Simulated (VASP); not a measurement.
# CO2: structure and properties in VASP

What structure does CO2 take at this level, and what are its properties? The steps: relaxing cell and atoms (r2SCAN), second relaxation, single point with fields (r2SCAN), band structure (r2SCAN), density of states (r2SCAN), zone-centre phonons (r2SCAN), volume scan with r2SCAN and fit for r2SCAN. The start is a computed cell from the Materials Project.

Main program and level: VASP 6.6.1; r2SCAN; plane waves and PAW (C, O).

Most raw output is cut from this account.

### Step 1. Set-up

Before any relaxation, the start is as follows. It takes space group I-42d (No. 122, tetragonal). Conventional cell: a = 3.949 Å, b = 3.949 Å, c = 6.028 Å, α = 90.00°, β = 90.00°, γ = 90.00°. Nearest to C lie 4 O at 1.40 Å. Nearest to O lie 2 C at 1.40 Å. Farther neighbours and most contacts between anions are not listed.

Structure file:

```cif
data_structure
_symmetry_space_group_name_H-M 'P 1'
_symmetry_Int_Tables_number 1
_cell_length_a 4.1090
_cell_length_b 4.1090
_cell_length_c 4.1090
_cell_angle_alpha 122.552
_cell_angle_beta 122.552
_cell_angle_gamma 85.634
_cell_volume 47.01
loop_
_atom_site_label
_atom_site_type_symbol
_atom_site_fract_x
_atom_site_fract_y
_atom_site_fract_z
_atom_site_occupancy
C1 C 0.75000 0.25000 0.50000 1
C2 C 0.00000 0.00000 0.00000 1
O3 O 0.70980 0.12500 0.08480 1
O4 O 0.04020 0.62500 0.91520 1
O5 O 0.37500 0.29020 0.41520 1
O6 O 0.87500 0.95980 0.58480 1
```

### Step 2. Relaxing cell and atoms (r2SCAN)

Properties are meant for the cell that this level of theory prefers, so cell and atoms are relaxed first (ISIF = 3) until forces and stress are small; EDIFFG sets the threshold. r2SCAN adds the kinetic-energy density, costs more than a GGA and is run with LASPH.

Contents of INCAR:

```
SYSTEM = CO2
PREC = Accurate
ENCUT = 520
EDIFF = 1E-06
NELM = 100
ISMEAR = 0
SIGMA = 0.05
LREAL = .FALSE.
ALGO = Normal
METAGGA = R2SCAN
LASPH = .TRUE.
NBANDS = 22
LORBIT = 11
LWAVE = .FALSE.
LCHARG = .FALSE.
KPAR = 4
IBRION = 2
NSW = 60
ISIF = 3
EDIFFG = -0.01
```

Contents of POSCAR:

```
CO2
1.0
   -1.9747270000      1.9747270000      3.0140580000
    1.9747270000     -1.9747270000      3.0140580000
    1.9747270000      1.9747270000     -3.0140580000
C O
2 4
Direct
    0.7500000000      0.2500000000      0.5000000000
    0.0000000000      0.0000000000      0.0000000000
    0.7097980000      0.1250000000      0.0847980000
    0.0402020000      0.6250000000      0.9152020000
    0.3750000000      0.2902020000      0.4152020000
    0.8750000000      0.9597980000      0.5847980000
```

Contents of KPOINTS:

```
Automatic mesh
0
Gamma
8 8 8
0 0 0
```

The projector-augmented-wave data sets are C and O (PBE family, release 64).

Started as:

```sh
mpirun -np 4 vasp_std
```

Elapsed: 3.9 min, on 4 MPI ranks of AMD EPYC 7R43, shared host; peak memory 0.68 GiB.

The gap is read on the k-mesh alone, so it is an upper bound where the band edges lie off the mesh. The PAW data sets were made with PBE, which is usual practice but a small mismatch for other functionals. The run keeps the 8 symmetry operations of its start, so it cannot find a distortion of lower symmetry.

The steps of the relaxation:

```
step  energy less that of the first step (eV)  largest force (eV/Å)  pressure (GPa)  volume (Å³)
   1                                   0.0000                0.1491           -5.82        47.01
   2                                   0.0103                0.6138            7.24        45.10
   3                                  -0.0172                0.1778           -0.34        46.16
   4                                  -0.0222                0.0680           -0.17        45.89
   5                                  -0.0229                0.0037           -0.07        45.73
```

| conventional cell, symmetrised | before | after | change |
| --- | --- | --- | --- |
| a (Å) | 3.949 | 3.925 | -0.6 % |
| b (Å) | 3.949 | 3.925 | -0.6 % |
| c (Å) | 6.028 | 5.938 | -1.5 % |
| volume (Å³/atom) | 7.84 | 7.62 | -2.7 % |

The relaxed structure:

```cif
data_structure
_symmetry_space_group_name_H-M 'P 1'
_symmetry_Int_Tables_number 1
_cell_length_a 4.0639
_cell_length_b 4.0639
_cell_length_c 4.0639
_cell_angle_alpha 122.253
_cell_angle_beta 122.253
_cell_angle_gamma 86.139
_cell_volume 45.73
loop_
_atom_site_label
_atom_site_type_symbol
_atom_site_fract_x
_atom_site_fract_y
_atom_site_fract_z
_atom_site_occupancy
C1 C 0.75000 0.25000 0.50000 1
C2 C 0.00000 0.00000 0.00000 1
O3 O 0.70780 0.12500 0.08280 1
O4 O 0.04220 0.62500 0.91720 1
O5 O 0.37500 0.29220 0.41720 1
O6 O 0.87500 0.95780 0.58280 1
```

Numbers from this step:

```
electrons                       : 32
bands                           : 22
irreducible k-points            : 59
symmetry operations             : 8
free energy (TOTEN)             : -49.37 eV
Fermi energy                    : 2.196 eV
pressure                        : -0.07244 GPa
metallic                        : no
valence top at k                : 0.5, 0, 0
conduction bottom at k          : 0, 0, 0
least direct gap at k           : 0, 0, 0
SCF cycles over all ionic steps : 42
gap on the k-mesh               : 8.441 eV
least direct gap on the k-mesh  : 8.833 eV
```

It ends with a largest force of 0.004 eV/Å and a pressure of -0.07 GPa.

### Step 3. Second relaxation

A relaxation keeps the plane waves of the cell it began with, so it is repeated from the new cell, on a basis made for it.

INCAR is that of step 2.

Contents of POSCAR:

```
CO2
1.0
   -1.9623648608      1.9623648608      2.9687999778
    1.9623648608     -1.9623648608      2.9687999778
    1.9623648608      1.9623648608     -2.9687999778
C O
2 4
Direct
    0.7500000000      0.2500000000      0.5000000000
    0.0000000000      0.0000000000      0.0000000000
    0.7078022144      0.1250000000      0.0828022144
    0.0421977856      0.6250000000      0.9171977856
    0.3750000000      0.2921977856      0.4171977856
    0.8750000000      0.9578022144      0.5828022144
```

KPOINTS is that of step 2.

Started as:

```sh
mpirun -np 4 vasp_std
```

It took 71 s on 4 MPI ranks; peak memory 0.62 GiB; 4.5 min of CPU time.

Little changed from the start: no atom moved by 0.005 Å and no cell edge by 0.1 %.

This step gave:

```yaml
fermi_energy: 2.188 eV
pressure: -0.01715 GPa
scf_cycles_over_all_ionic_steps: 13
gap_on_the_k_mesh: 8.442 eV
least_direct_gap_on_the_k_mesh: 8.834 eV
```

It ends with a largest force of 0.004 eV/Å and a pressure of -0.02 GPa. The volume moved by under 0.01 %: the run met its threshold at the first step.

### Step 4. Single point with fields (r2SCAN)

The relaxed cell gets a fresh self-consistent run, on a basis set for its own volume, to fix the density and to check the remaining stress.

INCAR, as its differences from that of step 3:

```diff
@@ -14,7 +14,5 @@
 LWAVE = .FALSE.
-LCHARG = .FALSE.
-KPAR = 4
-IBRION = 2
-NSW = 60
-ISIF = 3
-EDIFFG = -0.01
+LCHARG = .TRUE.
+ISIF = 2
+LELF = .TRUE.
+LVHAR = .TRUE.
```

POSCAR is that of step 3.

KPOINTS is that of step 3.

Started as:

```sh
mpirun -np 4 vasp_std
```

Elapsed: 77 s, on 4 MPI ranks; peak memory 0.4 GiB.

This step gave:

```yaml
scf_cycles: 13
bands: 24
fermi_energy: 2.252 eV
pressure: -0.006282 GPa
```

Valence electrons inside each PAW sphere by angular momentum. Sphere charges, by row:

| atom | s (e) | p (e) | d (e) | tot (e) |
| --- | --- | --- | --- | --- |
| C1 | 0.799 | 1.547 | 0 | 2.346 |
| C2 | 0.799 | 1.547 | 0 | 2.346 |
| O3 | 1.575 | 3.649 | 0 | 5.223 |
| O4 | 1.575 | 3.649 | 0 | 5.223 |
| O5 | 1.575 | 3.649 | 0 | 5.223 |
| O6 | 1.575 | 3.649 | 0 | 5.223 |

ELF in the ac plane of the conventional cell at fractional y = 0.000, with atoms of C within 0.2 Å of it. It is the smooth field of the valence electrons, not physical close to the nuclei.

Ten even steps from '_' (0.01) to '@' (0.75), each cell a mean:
```
::**%%##**==....::++**%%%%++
**%%@@%%%%##==--++##%%@@@@##
++##%%%%@@@@##++%%@@%%%%%%**
::==**%%@@@@##++%%@@%%##**--
__::==++####--..++##**==--..
____..::==++--..==++--....__
______..--++**++**++::______
____..::==++++++++==--::____
____..--==--::::--==--::..__
______..::::..__..::::..____
____________________________
____________________________
____________________________
____________________________
____________________________
____....______________....__
..::----::________..::--::..
----==--::..______..--====--
****==::..________..::==++**
==++++::____________..--++++
__==**--::..____....--++**::
```
Columns run along a (3.9 Å), rows up along c (5.9 Å), edges of the conventional cell, whose origin can differ from the input's. Atoms in or near the plane, at fractional coordinates: C at (0.50, 0.75), C at (0.00, 0.00).

Electrostatic potential energy in the ac plane of the conventional cell at fractional y = 0.000, with atoms of C within 0.2 Å of it. With pseudopotentials it is smooth inside the atoms' cores, unlike the true potential.

Values in eV, 21 rows by 14 columns, each cell a mean:
```
-34 -43 -20  -4   0   2   4   4   3   2  -1  -8 -32 -43
-36 -24 -10  -7  -4  -1   0   0  -1  -2  -6  -8 -14 -31
 -7  -5  -5  -9  -8  -6 -11 -14  -9  -6  -9  -7  -5  -6
  2   1   0  -4  -7 -21 -41 -44 -34 -13  -6  -2   0   2
  5   4   3   0  -9 -36 -37 -22 -43 -23  -4   1   4   5
  7   6   5   1  -7 -34 -39 -25 -43 -22  -2   3   5   6
  7   7   5   3  -3 -18 -40 -44 -33 -10   0   4   6   7
  8   7   6   4   1  -3  -8 -11  -6  -1   3   5   7   8
  8   8   7   6   4   2   1   0   1   3   5   7   8   8
  8   8   8   7   6   5   5   4   5   6   7   8   8   8
  8   8   8   8   7   7   6   6   7   7   8   8   8   8
  8   8   8   8   8   8   7   7   7   8   8   8   8   8
  8   8   8   8   8   8   8   8   8   8   8   8   8   8
  8   8   8   8   8   8   8   8   8   8   8   8   8   8
  7   7   7   8   8   8   8   8   8   8   8   8   7   7
  6   6   7   7   8   8   8   8   8   8   8   7   6   6
  4   4   5   6   7   8   8   8   8   8   7   6   5   4
 -2   0   2   4   6   7   8   8   8   7   5   3   1  -1
-23 -14  -4   2   5   7   7   8   7   6   4   0  -7 -18
-42 -38 -14  -1   4   6   7   7   7   5   2  -4 -24 -43
-15 -43 -24  -3   3   5   6   6   6   4   1  -8 -37 -35
```
Columns run along a (3.9 Å; values clipped at the 3rd and 97th percentile), rows up along c (5.9 Å), edges of the conventional cell, whose origin can differ from the input's. Atoms in or near the plane, at fractional coordinates: C at (0.50, 0.75), C at (0.00, 0.00).

Valence density in the ac plane of the conventional cell at fractional y = 0.000, with atoms of C within 0.2 Å of it. It is the smooth field of the valence electrons, not physical close to the nuclei.

Values in e/Å³, 21 rows by 14 columns, each cell a mean:
```
1.5 1.6 1.3 0.9 0.6 0.4 0.2 0.2 0.3 0.4 0.7 1.1 1.4 1.6
1.2 1.3 1.3 1.3 1.0 0.7 0.4 0.4 0.5 0.8 1.2 1.3 1.3 1.3
0.7 0.8 1.1 1.4 1.3 1.1 0.9 0.8 1.0 1.2 1.4 1.3 1.0 0.7
0.3 0.4 0.7 1.0 1.3 1.4 1.4 1.4 1.5 1.4 1.2 0.9 0.6 0.3
0.1 0.2 0.3 0.6 0.9 1.4 1.5 1.4 1.5 1.2 0.7 0.5 0.3 0.2
0.1 0.1 0.2 0.3 0.6 1.1 1.4 1.4 1.4 0.9 0.5 0.2 0.1 0.1
0.0 0.1 0.1 0.2 0.5 0.9 1.2 1.3 1.1 0.7 0.3 0.2 0.1 0.0
0.0 0.1 0.1 0.2 0.4 0.5 0.7 0.7 0.6 0.5 0.3 0.2 0.1 0.0
0.0 0.0 0.1 0.2 0.3 0.3 0.3 0.3 0.3 0.3 0.2 0.1 0.1 0.0
0.0 0.0 0.1 0.1 0.2 0.2 0.2 0.2 0.2 0.2 0.1 0.1 0.1 0.0
0.0 0.0 0.1 0.1 0.1 0.1 0.1 0.1 0.1 0.1 0.1 0.1 0.0 0.0
0.0 0.0 0.1 0.1 0.1 0.1 0.0 0.0 0.1 0.1 0.1 0.1 0.0 0.0
0.0 0.0 0.1 0.1 0.1 0.0 0.0 0.0 0.0 0.1 0.1 0.1 0.0 0.0
0.0 0.0 0.1 0.1 0.1 0.0 0.0 0.0 0.0 0.1 0.1 0.1 0.1 0.0
0.1 0.1 0.1 0.1 0.1 0.0 0.0 0.0 0.0 0.1 0.1 0.1 0.1 0.1
0.1 0.1 0.1 0.1 0.1 0.0 0.0 0.0 0.0 0.1 0.1 0.1 0.1 0.1
0.2 0.2 0.2 0.2 0.1 0.1 0.0 0.0 0.0 0.1 0.1 0.2 0.2 0.2
0.4 0.4 0.4 0.3 0.1 0.1 0.0 0.0 0.0 0.1 0.2 0.3 0.4 0.4
1.0 0.8 0.6 0.3 0.2 0.1 0.0 0.0 0.1 0.1 0.2 0.4 0.7 0.9
1.4 1.2 0.8 0.4 0.2 0.1 0.1 0.0 0.1 0.1 0.2 0.5 1.0 1.3
1.3 1.4 1.0 0.5 0.3 0.2 0.1 0.1 0.1 0.2 0.4 0.7 1.2 1.4
```
Columns run along a (3.9 Å), rows up along c (5.9 Å), edges of the conventional cell, whose origin can differ from the input's. Atoms in or near the plane, at fractional coordinates: C at (0.50, 0.75), C at (0.00, 0.00).

In this run the pressure is -0.01 GPa, small enough to go on.

### Step 5. Band structure (r2SCAN)

The mesh alone shows little of the dispersion and can miss band extrema, so KPOINTS_OPT adds a path through the symmetry points after the self-consistent cycle.

Contents of INCAR:

```
SYSTEM = CO2
PREC = Accurate
ENCUT = 520
EDIFF = 1E-06
NELM = 100
ISMEAR = 0
SIGMA = 0.05
LREAL = .FALSE.
ALGO = Normal
METAGGA = R2SCAN
LASPH = .TRUE.
NBANDS = 32
LORBIT = 11
LWAVE = .FALSE.
LCHARG = .FALSE.
KPAR = 4
```

POSCAR is that of step 4.

KPOINTS is that of step 4.

Contents of KPOINTS_OPT:

```
Line mode
16
Line-mode
Reciprocal
  0.00000000   0.00000000   0.00000000 GAMMA
  0.00000000   0.00000000   0.50000000 X

  0.00000000   0.00000000   0.50000000 X
 -0.21845785   0.21845785   0.50000000 Y

 -0.21845785   0.21845785   0.50000000 Y
 -0.35922892   0.35922892   0.35922892 S

 -0.35922892   0.35922892   0.35922892 S
  0.00000000   0.00000000   0.00000000 GAMMA

  0.00000000   0.00000000   0.00000000 GAMMA
  0.50000000   0.50000000  -0.50000000 Z

  0.50000000   0.50000000  -0.50000000 Z
  0.35922892   0.64077108  -0.35922892 S1

  0.35922892   0.64077108  -0.35922892 S1
  0.00000000   0.50000000   0.00000000 N

  0.00000000   0.50000000   0.00000000 N
  0.25000000   0.25000000   0.25000000 P

  0.25000000   0.25000000   0.25000000 P
  0.50000000   0.50000000  -0.21845785 Y1

  0.50000000   0.50000000  -0.21845785 Y1
  0.50000000   0.50000000  -0.50000000 Z

  0.00000000   0.00000000   0.50000000 X
  0.25000000   0.25000000   0.25000000 P
```

Started as:

```sh
mpirun -np 4 vasp_std
```

Run time: 3.6 min. Hardware: 4 MPI ranks; peak memory 0.85 GiB; 14 min of CPU time.

Numbers from this step:

* bands: 32
* Fermi energy: 2.159 eV
* pressure: -0.009992 GPa
* least gap on mesh and path: 8.442 eV
* least direct gap on mesh and path: 8.834 eV
* valence top at k: 0, 0.5, 0

Electronic bands along the path, in eV, zero at the valence-band top; v1 is the highest filled band, c1 the lowest empty one:

```
          point     v4     v3     v2     v1    c1     c2     c3     c4
              Γ  -1.30  -0.84  -0.84  -0.39  8.44  10.13  10.31  10.31
0.47 of the way  -1.21  -1.16  -0.87  -0.66  8.89  10.15  10.92  10.93
              X  -0.69  -0.69  -0.55  -0.55  9.83   9.83  10.88  10.88
0.47 of the way  -0.71  -0.71  -0.54  -0.54  9.80   9.80  10.90  10.90
              Y  -1.09  -1.09  -0.35  -0.35  9.65   9.65  11.14  11.14
0.47 of the way  -1.72  -1.17  -0.34  -0.19  9.26   9.88  11.20  11.58
              S  -2.26  -1.22  -0.37  -0.13  9.05  10.00  11.24  11.89
0.47 of the way  -1.75  -1.01  -0.71  -0.52  8.74  10.40  10.80  11.24
              Γ  -1.30  -0.84  -0.84  -0.39  8.44  10.13  10.31  10.31
0.47 of the way  -1.90  -1.57  -0.59  -0.59  9.68  10.17  10.17  11.06
              Z  -2.92  -2.92  -0.05  -0.05  9.81   9.81  11.69  11.69
0.53 of the way  -2.53  -2.05  -0.15  -0.05  9.49   9.87  11.53  11.78
             S1  -2.26  -1.22  -0.37  -0.13  9.05  10.00  11.24  11.89
0.47 of the way  -2.18  -0.88  -0.41  -0.28  9.00  10.23  10.80  11.67
              N  -1.74  -1.45  -0.44   0.00  9.18  10.45  10.59  11.30
0.47 of the way  -1.32  -1.27  -0.57  -0.21  9.40  10.11  10.41  11.11
              P  -0.84  -0.84  -0.64  -0.64  9.84   9.84  10.36  10.36
0.47 of the way  -0.93  -0.71  -0.59  -0.53  9.69   9.95  10.42  10.86
             Y1  -1.09  -1.09  -0.35  -0.35  9.65   9.65  11.14  11.14
0.47 of the way  -1.90  -1.90  -0.14  -0.14  9.62   9.62  11.54  11.54
              Z  -2.92  -2.92  -0.05  -0.05  9.81   9.81  11.69  11.69
      jump to X  -0.69  -0.69  -0.55  -0.55  9.83   9.83  10.88  10.88
0.53 of the way  -0.76  -0.76  -0.60  -0.60  9.83   9.83  10.58  10.58
              P  -0.84  -0.84  -0.64  -0.64  9.84   9.84  10.36  10.36
```

Of the projections kept (C, O), the largest for each band there; the rest of the weight can lie on other orbitals:

| point | v4 | v3 | v2 | v1 | c1 | c2 | c3 | c4 |
| --- | --- | --- | --- | --- | --- | --- | --- | --- |
| Γ | O 0.92 | O 0.97 | O 0.97 | O 0.99 | C 0.65 | O 0.63 | C 0.70 | C 0.70 |
| X | O 0.98 | O 0.98 | O 0.95 | O 0.95 | C 0.58 | C 0.58 | C 0.60 | C 0.60 |
| Y | O 0.94 | O 0.94 | O 0.99 | O 0.99 | C 0.61 | C 0.61 | C 0.58 | C 0.58 |
| S | O 0.86 | O 0.95 | O 1.00 | O 1.00 | C 0.66 | C 0.55 | C 0.54 | C 0.56 |
| Γ | O 0.92 | O 0.97 | O 0.97 | O 0.99 | C 0.65 | O 0.63 | C 0.70 | C 0.70 |
| Z | O 0.89 | O 0.89 | O 1.00 | O 1.00 | C 0.60 | C 0.60 | O 0.51 | O 0.51 |

The path finds the gap of the mesh within 0.02 eV, so the mesh comes close to both band edges.

### Step 6. Density of states (r2SCAN)

A density of states needs more k-points than a total energy; ISMEAR = -5 takes tetrahedra, and LORBIT projects the states on the PAW spheres. The mesh is finer than in the run before.

INCAR, as its differences from that of step 5:

```diff
@@ -5,3 +5,3 @@
 NELM = 100
-ISMEAR = 0
+ISMEAR = -5
 SIGMA = 0.05
@@ -16 +16,2 @@
 KPAR = 4
+NEDOS = 2001
```

POSCAR is that of step 5.

Contents of KPOINTS:

```
Automatic mesh
0
Gamma
12 12 12
0 0 0
```

Started as:

```sh
mpirun -np 4 vasp_std
```

Elapsed: 3.8 min, on 4 MPI ranks; peak memory 0.98 GiB.

This step gave:

* irreducible k-points: 163
* Fermi energy: 1.942 eV
* pressure: -0.009530 GPa
* valence top at k: 0.5, 0, 0

The density of states has structure finer than the step of the table below, so its rows give means over 1 eV, whole bins alone (the curve runs from -11.9 to 15.2 eV). Peaks (eV: height): total -2.4: 4.93, -0.9: 6.28, -0.5: 8.24, 10.0: 5.06; O p -8.2: 2.11, -2.4: 3.09, -0.9: 4.71, -0.5: 6.31; C p -8.2: 1.17, 10.0: 1.36, 10.5: 1.19, 13.1: 1.34; O s -4.8: 0.236, -2.4: 0.269, 10.0: 0.551, 10.9: 0.352; C s -10.2: 0.131, 10.0: 0.661, 11.3: 0.460, 13.8: 0.345.

States under -11.9 eV and over 15.2 eV are left out. Density of states against energy, zero at the valence-band top; means over each step; values in states/eV/cell:

```csv
energy (eV),total,O p,C p,O s,C s
-11,0.766,0.335,0.147,0.0620,0.0920
-10,1.38,0.638,0.326,0.0740,0.0859
-9,1.83,0.922,0.516,0.0400,0.0219
-8,2.01,1.03,0.565,0.0309,0.0106
-7,0,0,0,0,0
-6,0,0,0,0,0
-5,1.57,0.818,0.136,0.122,0.00672
-4,2.09,1.15,0.160,0.150,0.0299
-3,3.03,1.84,0.177,0.168,0.0572
-2,2.54,1.66,0.136,0.118,0.0428
-1,4.57,3.41,0.0882,0.0538,0.0159
0,2.19,1.70,0.0364,0.0223,0.00280
1,0,0,0,0,0
2,0,0,0,0,0
3,0,0,0,0,0
4,0,0,0,0,0
5,0,0,0,0,0
6,0,0,0,0,0
7,0,0,0,0,0
8,0.00410,5.5e-4,0.00137,1.7e-4,4.2e-6
9,1.51,0.198,0.553,0.119,0.0645
10,3.02,0.551,0.877,0.304,0.317
11,3.10,0.655,0.894,0.293,0.307
12,0.421,0.101,0.106,0.0332,0.0540
13,2.37,0.618,0.667,0.0661,0.112
14,1.89,0.507,0.369,0.0414,0.173
```

The gap on this mesh is 8.44 eV. In the top eV of the valence band the largest shares in the PAW spheres are O p 77 %; in the lowest eV of the conduction band, C p 37 %, O p 13 % and O s 8 %. The rest lies in smaller channels or between the spheres.

### Step 7. Zone-centre phonons (r2SCAN)

Zone-centre modes test whether the atoms sit at a minimum within this cell. IBRION = 6 takes the force constants from differences of forces between displaced cells, so the forces must be tight.

Contents of INCAR:

```
SYSTEM = CO2
PREC = Accurate
ENCUT = 520
EDIFF = 1E-08
NELM = 100
ISMEAR = 0
SIGMA = 0.05
LREAL = .FALSE.
ALGO = Normal
METAGGA = R2SCAN
LASPH = .TRUE.
NBANDS = 22
LORBIT = 11
LWAVE = .FALSE.
LCHARG = .FALSE.
KPAR = 4
IBRION = 6
NFREE = 2
POTIM = 0.015
ISIF = 2
NSW = 1
```

POSCAR is that of step 6.

Contents of KPOINTS:

```
Automatic mesh
0
Gamma
8 8 8
0 0 0
```

Started as:

```sh
mpirun -np 4 vasp_std
```

It took 33 min on 4 MPI ranks; peak memory 1.7 GiB.

The last energy, forces, stress and levels in OUTCAR belong to the last displaced cell, not to the cell of POSCAR.

This step gave:

* bands: 22
* irreducible k-points: 59
* pressure of the cell: -0.03211 GPa
* largest force of the cell: 0.004247 eV/Å

Transverse limit, no LO-TO splitting. Modes at Γ, with each element's share of the kinetic energy:

```
mode  frequency (cm⁻¹)  symmetry  C %  O %
   1              -0.3  acoustic   27   73
   2              -0.3  acoustic   27   73
   3              -0.2  acoustic   27   73
   4             354.5         E    1   99
   5             354.5         E    1   99
   6             544.6        A2    0  100
   7             647.3        A1    0  100
   8             695.6         B   41   59
   9             801.9         B    0  100
  10             866.1         E   62   38
  11             866.1         E   62   38
  12             900.3         E   27   73
  13             900.3         E   27   73
  14             912.6         B   31   69
  15            1072.8         E   83   17
  16            1072.8         E   83   17
  17            1086.5        A2    0  100
  18            1106.1         B  100    0
```

Displacements in mode 5 (354.5 cm⁻¹), the largest set to 1:
```
C1   0.05  0.17  0.00
C2  -0.07  0.17  0.00
O3   0.04  0.49  0.07
O4   0.04  0.49 -0.07
O5  -0.03 -0.61  1.00
O6  -0.03 -0.61 -1.00
```

Displacements in mode 11 (866.1 cm⁻¹), the largest set to 1:
```
C1  -0.89 -0.55  0.00
C2  -0.29  1.00  0.00
O3  -0.13 -0.22  0.31
O4  -0.13 -0.22 -0.31
O5   0.57  0.05  0.12
O6   0.57  0.05 -0.12
```

The three acoustic modes lie within 0.3 cm⁻¹ of zero, and all others are real. By the characters of their eigenvectors the optical modes sort into (cm⁻¹) Raman active: E 354, A1 647, B 696, B 802, E 866, E 900, B 913, E 1073, B 1106; infrared active: E 354, B 696, E 866, E 900, B 913, E 1073; silent: A2 545, A2 1086. In this point group the infrared-active B modes are B2 and the others B1.

(Continued in part 2 of 2.)

[Lines on the potential files, build, host, timing and source positions are cut from VASP's logs without a mark.]

[Logs are printed without paths, hosts, clocks, repeated set-up lines and the standing remarks that a program may print on its own settings, such as how far it seeks lower states.]

[Hosts, paths, dates, database ids (printed as entryN), source tags and the programs' standing remarks are cut or masked in the printed files.]

[A measured line is paired with the nearest computed mode of its activity, which favours agreement.]

[In band tables of VASP the shares of atoms and orbitals are scaled to a sum of 1 inside the atoms' spheres.]
